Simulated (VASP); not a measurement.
# HfOs (P4mm) in VASP: further runs

The runs below take HfOs through single point, with r2SCAN.

Program: VASP 6.6.1. These are calculated values, not measurements. Logs are shortened: lines on timing, memory, paths and dates and some standing lists are left out, and cuts for length are marked.

**1. The cell of the first run**

The structure is tetragonal, space group P4mm (No. 99). Conventional cell: a = 3.239 Å, b = 3.239 Å, c = 3.239 Å, α = 90.00°, β = 90.00°, γ = 90.00°. Hf (site symmetry 4mm) has 8 Os at 2.55 to 3.12 Å and 6 Hf at 3.24 Å within 3.4 Å. Os (site symmetry 4mm) has 8 Hf at 2.55 to 3.12 Å and 6 Os at 3.24 Å within 3.4 Å.

**2. Single point, r2SCAN (all Os atoms moved -0.500 Å, as atom 2 along Cartesian [0 1 0])**

POSCAR reads:

```
HfOs
1.0
    3.2390000000      0.0000000000      0.0000000000
    0.0000000000      3.2390000000      0.0000000000
    0.0000000000      0.0000000000      3.2390000000
Hf Os
1 1
Direct
    0.0000000000      0.0000000000      0.0000000000
    0.5000000000      0.3456313677      0.5000000000
```

INCAR.step1 reads:

```
SYSTEM = HfOs
PREC = Accurate
ENCUT = 520
ISMEAR = 0
SIGMA = 0.15
LREAL = .False.
LASPH = .True.
NELM = 100
NBANDS = 16
GGA = PE
ALGO = Normal
EDIFF = 1E-4
LWAVE = .True.
LCHARG = .False.
```

INCAR.step2 reads:

```
SYSTEM = HfOs
PREC = Accurate
ENCUT = 520
EDIFF = 1E-7
ISMEAR = 0
SIGMA = 0.15
LREAL = .False.
LASPH = .True.
NELM = 100
ALGO = Normal
ISIF = 2
LWAVE = .False.
LCHARG = .False.
METAGGA = R2SCAN
LMIXTAU = .True.
NBANDS = 16
ISTART = 1
```

KPOINTS reads:

```
Automatic mesh
0
Gamma
  14 14 14
  0 0 0
```

Potentials or basis: VASP PAW PBE potentials, release 64 (Hf_pv, Os).

Run with:

```
$ cat potpaw_PBE.64/Hf_pv/POTCAR potpaw_PBE.64/Os/POTCAR > POTCAR
$ cp INCAR.step1 INCAR
$ mpirun -np 1 vasp_std > vasp.out
$ cp INCAR.step2 INCAR
$ mpirun -np 1 vasp_std > vasp.out
```

OUTCAR:

```text
SYSTEM = HfOs
   PREC = Accurate
   ENCUT = 520
   EDIFF = 1E-7
   ISMEAR = 0
   LREAL = .False.
   LASPH = .True.
   NELM = 100
   ISIF = 2
   METAGGA = R2SCAN
   ISTART = 1

 ion  position               nearest neighbor table
   1  0.000  0.000  0.000-   2 2.55   2 2.55   2 2.55   2 2.55   2 3.12   2 3.12   2 3.12   2 3.12

   2  0.500  0.346  0.500-   1 2.55   1 2.55   1 2.55   1 2.55   1 3.12   1 3.12   1 3.12   1 3.12

  LATTYP: Found a simple cubic cell.
 ALAT       =     3.2390000000

  Lattice vectors:

 A1 = (   3.2390000000,   0.0000000000,   0.0000000000)
 A2 = (   0.0000000000,   3.2390000000,   0.0000000000)
 A3 = (   0.0000000000,   0.0000000000,   3.2390000000)

Analysis of symmetry for initial positions (statically):
=====================================================================
 Subroutine PRICEL returns:
 Original cell was already a primitive cell.

 Routine SETGRP: Setting up the symmetry group for a
 simple cubic supercell.

 Subroutine GETGRP returns: Found  8 space group operations
 (whereof  8 operations were pure point group operations)
 out of a pool of 48 trial point group operations.

The static configuration has the point symmetry C_4v.

Analysis of symmetry for dynamics (positions and initial velocities):
=====================================================================
 Subroutine PRICEL returns:
 Original cell was already a primitive cell.

 Routine SETGRP: Setting up the symmetry group for a
 simple cubic supercell.

 Subroutine GETGRP returns: Found  8 space group operations
 (whereof  8 operations were pure point group operations)
 out of a pool of 48 trial point group operations.

The dynamic configuration has the point symmetry C_4v.

 Subroutine INISYM returns: Found  8 space group operations
 (whereof  8 operations are pure point group operations),
 and found     1 'primitive' translations

----------------------------------------------------------------------------------------

                                     Primitive cell

  volume of cell :      33.9807

  direct lattice vectors                    reciprocal lattice vectors
     3.239000000  0.000000000  0.000000000     0.308737265  0.000000000  0.000000000
     0.000000000  3.239000000  0.000000000     0.000000000  0.308737265  0.000000000
     0.000000000  0.000000000  3.239000000     0.000000000  0.000000000  0.308737265

  length of vectors
     3.239000000  3.239000000  3.239000000     0.308737265  0.308737265  0.308737265
[... 80 lines left out ...]
   NELM   =    100;   NELMIN=  2; NELMDL=  0     # of ELM steps
   EDIFF  = 0.1E-06   stopping-criterion for ELM
   LREAL  =      F    real-space projection
   EDIFFG = 0.1E-05   stopping-criterion for IOM
   NSW    =      0    number of steps for IOM
   IBRION =     -1    ionic relax: 0-MD 1-quasi-New 2-CG
   NFREE  =      0    steps in history (QN), initial steepest desc. (CG)
   ISIF   =      2    stress and relaxation
   ISYM   =      2    0-nonsym 1-usesym 2-fastsym
   POTIM  = 0.5000    time-step for ionic-motion
   TEBEG  =    0.0;   TEEND  =   0.0 temperature during run
   PSTRESS=    0.0 pullay stress
   NELECT =      18.0000    total number of electrons
   NUPDOWN=      -1.0000    fix difference up-down
   EMIN   =  10.00;   EMAX   =-10.00  energy-range for DOS
   EFERMI =   0.00;   METHOD = LEGACY
   ISMEAR =     0;   SIGMA  =   0.15  broadening in eV -4-tet -1-fermi 0-gaus
   EFERMI_NEDOS =   21; number of points for ismear=-14 and -15
   IALGO  =     38    algorithm
   IMIX   =      4    mixing-type and parameters
     AMIX     =   0.40;   BMIX     =  1.00
     AMIX_MAG =   1.60;   BMIX_MAG =  1.00
  volume/ion in A,a.u.               =      16.99       114.66
  Fermi-wavevector in a.u.,A,eV,Ry     =   1.324610  2.503150 23.872671  1.754592
  Thomas-Fermi vector in A             =   2.454132
   LORBIT       =      0    0 simple, 1 ext, 2 COOP (PROOUT), +10 PAW based schemes
   METAGGA = R2SCAN    functional components
   LHFCALC =     F    Hartree Fock is set to
   AEXX    =    0.0000 exact exchange contribution
   IVDW    =     0    specifies the selected vdW correction
   LEPSILON=     F    determine dielectric tensor
   LRPA    =     F    only Hartree local field effects (RPA)
 non-spin polarized calculation
 Gauss-broadening in eV      SIGMA  =   0.15
  energy-cutoff  :      520.00
  volume of cell :       33.98
 maximum number of plane-waves:       934
   NGX = 13   NGY = 13   NGZ = 13

 number of electron      18.0000003 magnetization

 Free energy of the ion-electron system (eV)
  ---------------------------------------------------
  ext. energy  EPLUGINS =         0.00000000
  ---------------------------------------------------
  free energy    TOTEN  =       -98.80163554 eV

  energy without entropy =      -98.79860647  energy(sigma->0) =      -98.80012101

 E-fermi :   7.0155     XC(G=0): -13.7344

 val. band max:        6.9844127984   @ k =   0.3571   0.0714   0.5000
 cond. band min:       7.0332767767   @ k =   0.5000   0.2143   0.5000
 fundamental gap:      0.0488639783
 Fermi energy:         7.0155130113

 k-point     1 :       0.0000    0.0000    0.0000
  band No.  band energies     occupation
      1     -24.5398      2.00000
      2     -24.4453      2.00000
      3     -24.4453      2.00000
      4      -2.3203      2.00000
      5       0.8790      2.00000
      6       2.1571      2.00000
[... 433 lines left out ...]
      3     -24.4497      2.00000
      4      -0.4080      2.00000
      5       1.9682      2.00000
      6       2.5936      2.00000
[... 8 lines left out ...]
     15      13.2280      0.00000
     16      18.6182      0.00000

 [... further k-points ...]

------------------------ aborting loop because EDIFF is reached ----------------------------------------

  FORCE on cell =-STRESS in cart. coord.  units (eV):
  Direction    XX          YY          ZZ          XY          YZ          ZX
  --------------------------------------------------------------------------------------
  -------------------------------------------------------------------------------------
  Total        4.6594816      1.7207855      4.6594816     -0.0000000     -0.0000000      0.0000000
  in kB      219.6925548     81.1342977    219.6925548     -0.0000000     -0.0000000      0.0000000
  external PRESSURE =     173.5064691 kB  Pullay stress =       0.0000000 kB

 VOLUME and BASIS-vectors are now :
 -----------------------------------------------------------------------------
  energy-cutoff  :      520.00
  volume of cell :       33.98
      direct lattice vectors                 reciprocal lattice vectors
     3.239000000  0.000000000  0.000000000     0.308737265  0.000000000  0.000000000
     0.000000000  3.239000000  0.000000000     0.000000000  0.308737265  0.000000000
     0.000000000  0.000000000  3.239000000     0.000000000  0.000000000  0.308737265

 POSITION                                       TOTAL-FORCE (eV/Angst)
 -----------------------------------------------------------------------------------
      0.00000      0.00000      0.00000         0.000000     -4.166115      0.000000
      1.61950      1.11950      1.61950        -0.000000      4.166115     -0.000000
 -----------------------------------------------------------------------------------
    total drift:                                0.000000     -0.000141     -0.000000

  FREE ENERGIE OF THE ION-ELECTRON SYSTEM (eV)
  ---------------------------------------------------
  free  energy   TOTEN  =       -98.8016355420 eV

  energy  without entropy=      -98.7986064716  energy(sigma->0) =      -98.80012101
```

OSZICAR.step1:

```text
N       E                     dE             d eps       ncg     rms          rms(c)
DAV:   1     0.737502907724E+02    0.73750E+02   -0.93053E+03  9216   0.108E+03
DAV:   2    -0.191495373789E+02   -0.92900E+02   -0.84128E+02 11216   0.289E+02
DAV:   3    -0.222971896424E+02   -0.31477E+01   -0.31058E+01 11480   0.401E+01
DAV:   4    -0.223240444321E+02   -0.26855E-01   -0.26848E-01 11248   0.446E+00
DAV:   5    -0.223244295214E+02   -0.38509E-03   -0.38508E-03 11576   0.438E-01    0.708E+01
DAV:   6    -0.217789064720E+02    0.54552E+00   -0.53953E-01 10824   0.543E+00    0.392E+01
DAV:   7    -0.216161387671E+02    0.16277E+00   -0.62950E-01 10960   0.559E+00    0.848E+00
DAV:   8    -0.215748945210E+02    0.41244E-01   -0.13877E-01 12224   0.328E+00    0.189E+00
DAV:   9    -0.215719171586E+02    0.29774E-02   -0.16291E-02 10768   0.961E-01    0.110E+00
DAV:  10    -0.215718003694E+02    0.11679E-03   -0.44813E-04 11776   0.175E-01    0.235E-01
DAV:  11    -0.215718172147E+02   -0.16845E-04   -0.28062E-05  5440   0.417E-02
   1 F= -.21571817E+02 E0= -.21569755E+02  d E =-.412425E-02
```

Run time: 3.5 min. Hardware: 1 thread of Intel Xeon Platinum 8488C (Sapphire Rapids), shared host; peak memory 0.29 GiB.

Results:

```yaml
Free_energy: -98.8016 eV
Pressure: 17.4 GPa
Largest_force: 4.166 eV/Å
Band_gap_on_the_k_mesh: zero (bands 9 and 10 overlap by 0.59 eV)
```

Forces in eV/Å, atoms in the order of the input:
```
Hf   0.000 -4.166  0.000
Os   0.000  4.166  0.000
```

Caveat: the cell differs from its parent crystal (all Os atoms moved -0.500 Å, as atom 2 along Cartesian [0 1 0]); the stress differs along the axes, from 8 to 22 GPa; the PAW data sets were made with another functional, which shifts forces and pressure a little; spin-orbit coupling is left out, which moves the levels of the heavy elements.

**3. Single point, r2SCAN (all Os atoms moved +0.375 Å, as atom 2 along Cartesian [0 1 0])**

Edit POSCAR of step 2 so:

```diff
@@ -9,2 +9,2 @@
     0.0000000000      0.0000000000      0.0000000000
-    0.5000000000      0.3456313677      0.5000000000
+    0.5000000000      0.6157764742      0.5000000000
```

INCAR.step1 reads:

```
SYSTEM = HfOs
  PREC = Accurate
  ENCUT = 520
  ISMEAR = 0
  SIGMA = 0.15
  LREAL = .False.
  LASPH = .True.
  NELM = 100
  NBANDS = 16
  GGA = PE
  ALGO = Normal
  EDIFF = 1E-4
  LWAVE = .True.
  LCHARG = .False.
```

INCAR.step2 reads:

```
SYSTEM = HfOs
  PREC = Accurate
  ENCUT = 520
  EDIFF = 1E-6
  ISMEAR = 0
  SIGMA = 0.15
  LREAL = .False.
  LASPH = .True.
  NELM = 100
  ALGO = Normal
  ISIF = 2
  LWAVE = .False.
  LCHARG = .True.
  METAGGA = R2SCAN
  LMIXTAU = .True.
  LELF = .True.
  LVHAR = .True.
  NBANDS = 16
  ISTART = 1
```

KPOINTS is that of step 2.

Potentials or basis: VASP PAW PBE potentials, release 64 (Hf_pv, Os).

Run with:

```
$ cat potpaw_PBE.64/Hf_pv/POTCAR potpaw_PBE.64/Os/POTCAR > POTCAR
$ cp INCAR.step1 INCAR
$ mpirun -np 1 vasp_std > vasp.out
$ cp INCAR.step2 INCAR
$ mpirun -np 1 vasp_std > vasp.out
```

It took 3 min on 1 thread of Intel Xeon Platinum 8488C (Sapphire Rapids), shared host; peak memory 0.29 GiB.

The run converged. Its results:

| Property | Result |
| --- | --- |
| Free energy | -99.2551 eV |
| Pressure | 10.4 GPa |
| Largest force | 3.076 eV/Å |
| Band gap on the k mesh | zero (bands 9 and 10 overlap by 0.38 eV) |

Forces in eV/Å, atoms in the order of the input:
```
Hf   0.000  3.076  0.000
Os   0.000 -3.076  0.000
```

Stress tensor (GPa, compression positive):
```
12.76  0.00  0.00
 0.00  5.82  0.00
 0.00  0.00 12.76
```

Levels at points of the mesh, in eV from the Fermi level:
| k point | band 7 | band 8 | band 9 | band 10 | band 11 | band 12 |
| --- | --- | --- | --- | --- | --- | --- |
| (0.00, 0.00, 0.00) | -2.51 | -1.67 | -1.67 | 1.04 | 3.06 | 5.21 |
| (0.50, 0.00, 0.00) | -3.52 | -2.61 | -1.80 | 0.72 | 0.74 | 2.23 |
| (0.00, 0.50, 0.00) | -2.22 | -2.22 | -1.86 | 0.03 | 0.66 | 1.32 |
| (0.50, 0.50, 0.00) | -3.88 | -0.22 | 0.11 | 0.48 | 1.44 | 4.02 |
| (0.50, 0.00, 0.50) | -3.29 | 0.02 | 0.33 | 0.54 | 0.54 | 2.40 |
| (0.50, 0.50, 0.50) | -2.40 | -2.01 | -2.01 | 0.44 | 0.48 | 4.14 |

Caveat: the cell differs from its parent crystal (all Os atoms moved +0.375 Å, as atom 2 along Cartesian [0 1 0]); the stress differs along the axes, from 6 to 13 GPa; the PAW data sets were made with another functional, which shifts forces and pressure a little; spin-orbit coupling is left out, which moves the levels of the heavy elements.

The gap in the log of VASP goes by the Fermi energy; the results here count the filled bands.